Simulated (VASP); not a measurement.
LiHg: relaxation of the atoms with revPBE

Slab: LiHg, a slab with vacuum.

```
Hg Li
1.0
     3.28700    0.00000    0.00000
     0.00000    3.28700    0.00000
     0.00000    0.00000   26.50450
Hg Li
4 4
Direct
  0.50000 0.50000 0.28297
  0.50000 0.50000 0.40699
  0.50000 0.50000 0.53100
  0.50000 0.50000 0.65502
  0.00000 0.00000 0.34498
  0.00000 0.00000 0.46900
  0.00000 0.00000 0.59301
  0.00000 0.00000 0.71703
```

```yaml
Program: VASP 6.6.1
Task: relaxation of the atoms
Functional: revPBE
Potentials_or_basis: VASP PAW PBE potentials, release 64 (Hg, Li_sv)
Cutoff: 520 eV
k_mesh: 6 × 6 × 1
Occupations: fermi-dirac, width 0.05 eV
Spin: no spin polarisation
Dipole_correction: yes
Atoms_held_fixed_from_0: "[0, 4, 1, 5]"
Further_INCAR_settings: ALGO = Normal; EDIFF = 1e-06; IBRION = 2; EDIFFG = -0.02; NSW = 40
```

```
Energy gained by relaxing : 11.7 meV/atom
Ionic steps               : 9
Band gap on the k mesh    : none (metal or under the smearing width)
```

Step by step:
| step | energy change (eV) | largest force (eV/Å) | pressure (GPa) |
| --- | --- | --- | --- |
| 1 | 0.0000 | 0.3526 | 1.23 |
| 2 | -0.0034 | 0.3529 | 1.22 |
| 3 | -0.0116 | 0.3532 | 1.20 |
| 4 | -0.0194 | 0.3535 | 1.16 |
| 5 | -0.0251 | 0.3538 | 1.13 |
| 6 | -0.0408 | 0.3530 | 1.03 |
| 7 | -0.0649 | 0.3480 | 0.85 |
| 8 | -0.0855 | 0.3287 | 0.55 |
| 9 | -0.0932 | 0.3188 | 0.46 |

Final structure:
```yaml
crystal:
  lattice:
    - [3.28700, 0.00000, 0.00000]
    - [0.00000, 3.28700, 0.00000]
    - [0.00000, 0.00000, 26.50450]
  atoms:
    - { symbol: Hg, position: [0.50000, 0.50000, 0.28297] }
    - { symbol: Hg, position: [0.50000, 0.50000, 0.40699] }
    - { symbol: Hg, position: [0.50000, 0.50000, 0.53871] }
    - { symbol: Hg, position: [0.50000, 0.50000, 0.67771] }
    - { symbol: Li, position: [0.00000, 0.00000, 0.34498] }
    - { symbol: Li, position: [0.00000, 0.00000, 0.46900] }
    - { symbol: Li, position: [0.00000, 0.00000, 0.60720] }
    - { symbol: Li, position: [0.00000, 0.00000, 0.73903] }
```

Levels at points of the mesh, in eV from the Fermi level:
```csv
k point,band 28,band 29,band 30,band 31,band 32,band 33
"(0.00, 0.00, 0.00)",-5.29,-2.21,-1.01,0.38,1.59,2.75
"(0.50, 0.00, 0.00)",-2.55,-2.29,-1.99,-1.50,-0.72,-0.40
"(0.50, 0.50, 0.00)",-0.65,-0.57,-0.08,-0.08,0.39,0.94
```

It took 11 min on 1 thread of Intel(R) Xeon(R) Platinum 8375C CPU @ 2.90GHz (Ice Lake), on a shared host, peak memory 0.39 GiB.

Caveat: the cutoff is under 1.25 times the usual one of these potentials, so pressure, stress and relaxed cells hold a basis-set (Pulay) error; the PAW data sets were made with another functional, which shifts forces and pressure a little. Spin-orbit coupling is left out, which matters for the levels of Hg.
